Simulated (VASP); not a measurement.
# YbB2: equation of state with PBE

YbB2:

```
CELL_PARAMETERS angstrom
3.25030 0.00000 0.00000
-1.62515 2.81484 0.00000
0.00000 0.00000 3.73150
ATOMIC_POSITIONS crystal
Yb 0.00000 0.00000 0.00000
B 0.66667 0.33333 0.50000
B 0.33333 0.66667 0.50000
```

```
Program             : VASP 6.6.1
Task                : equation of state
Functional          : PBE
Potentials or basis : VASP PAW PBE potentials, release 64 (Yb, B)
Cutoff              : 520 eV
k mesh              : 9 × 9 × 7
Occupations         : fermi-dirac, width 0.05 eV
Spin                : collinear spin, ferromagnetic start
Starting moments    : [1.0, 0.0, 0.0] μB
```

```yaml
Equilibrium_volume: 11.59 Å³/atom
Bulk_modulus_at_fixed_shape_and_positions: 148 GPa
Pressure_derivative_of_the_bulk_modulus: 3.5
```

Energy against volume, from the lowest point:
```
volume (Å³/atom)  energy (meV/atom)
          10.697              35.65
          10.925              19.16
          11.152               8.01
          11.380               1.77
          11.608               0.00
          11.835               2.32
          12.063               8.39
```

All runs of the series together: 51 min on 1 thread of Intel(R) Xeon(R) Platinum 8375C CPU @ 2.90GHz (Ice Lake), with other jobs on the host.

Caveat: the cell was scaled at fixed shape and fractional positions, which overstates the stiffness of a crystal with free parameters, most of all of layers and chains; without U or exact exchange the f levels are misplaced, which can close gaps and shift moments and volumes. The state reached can hang on the start; a lower one may exist.
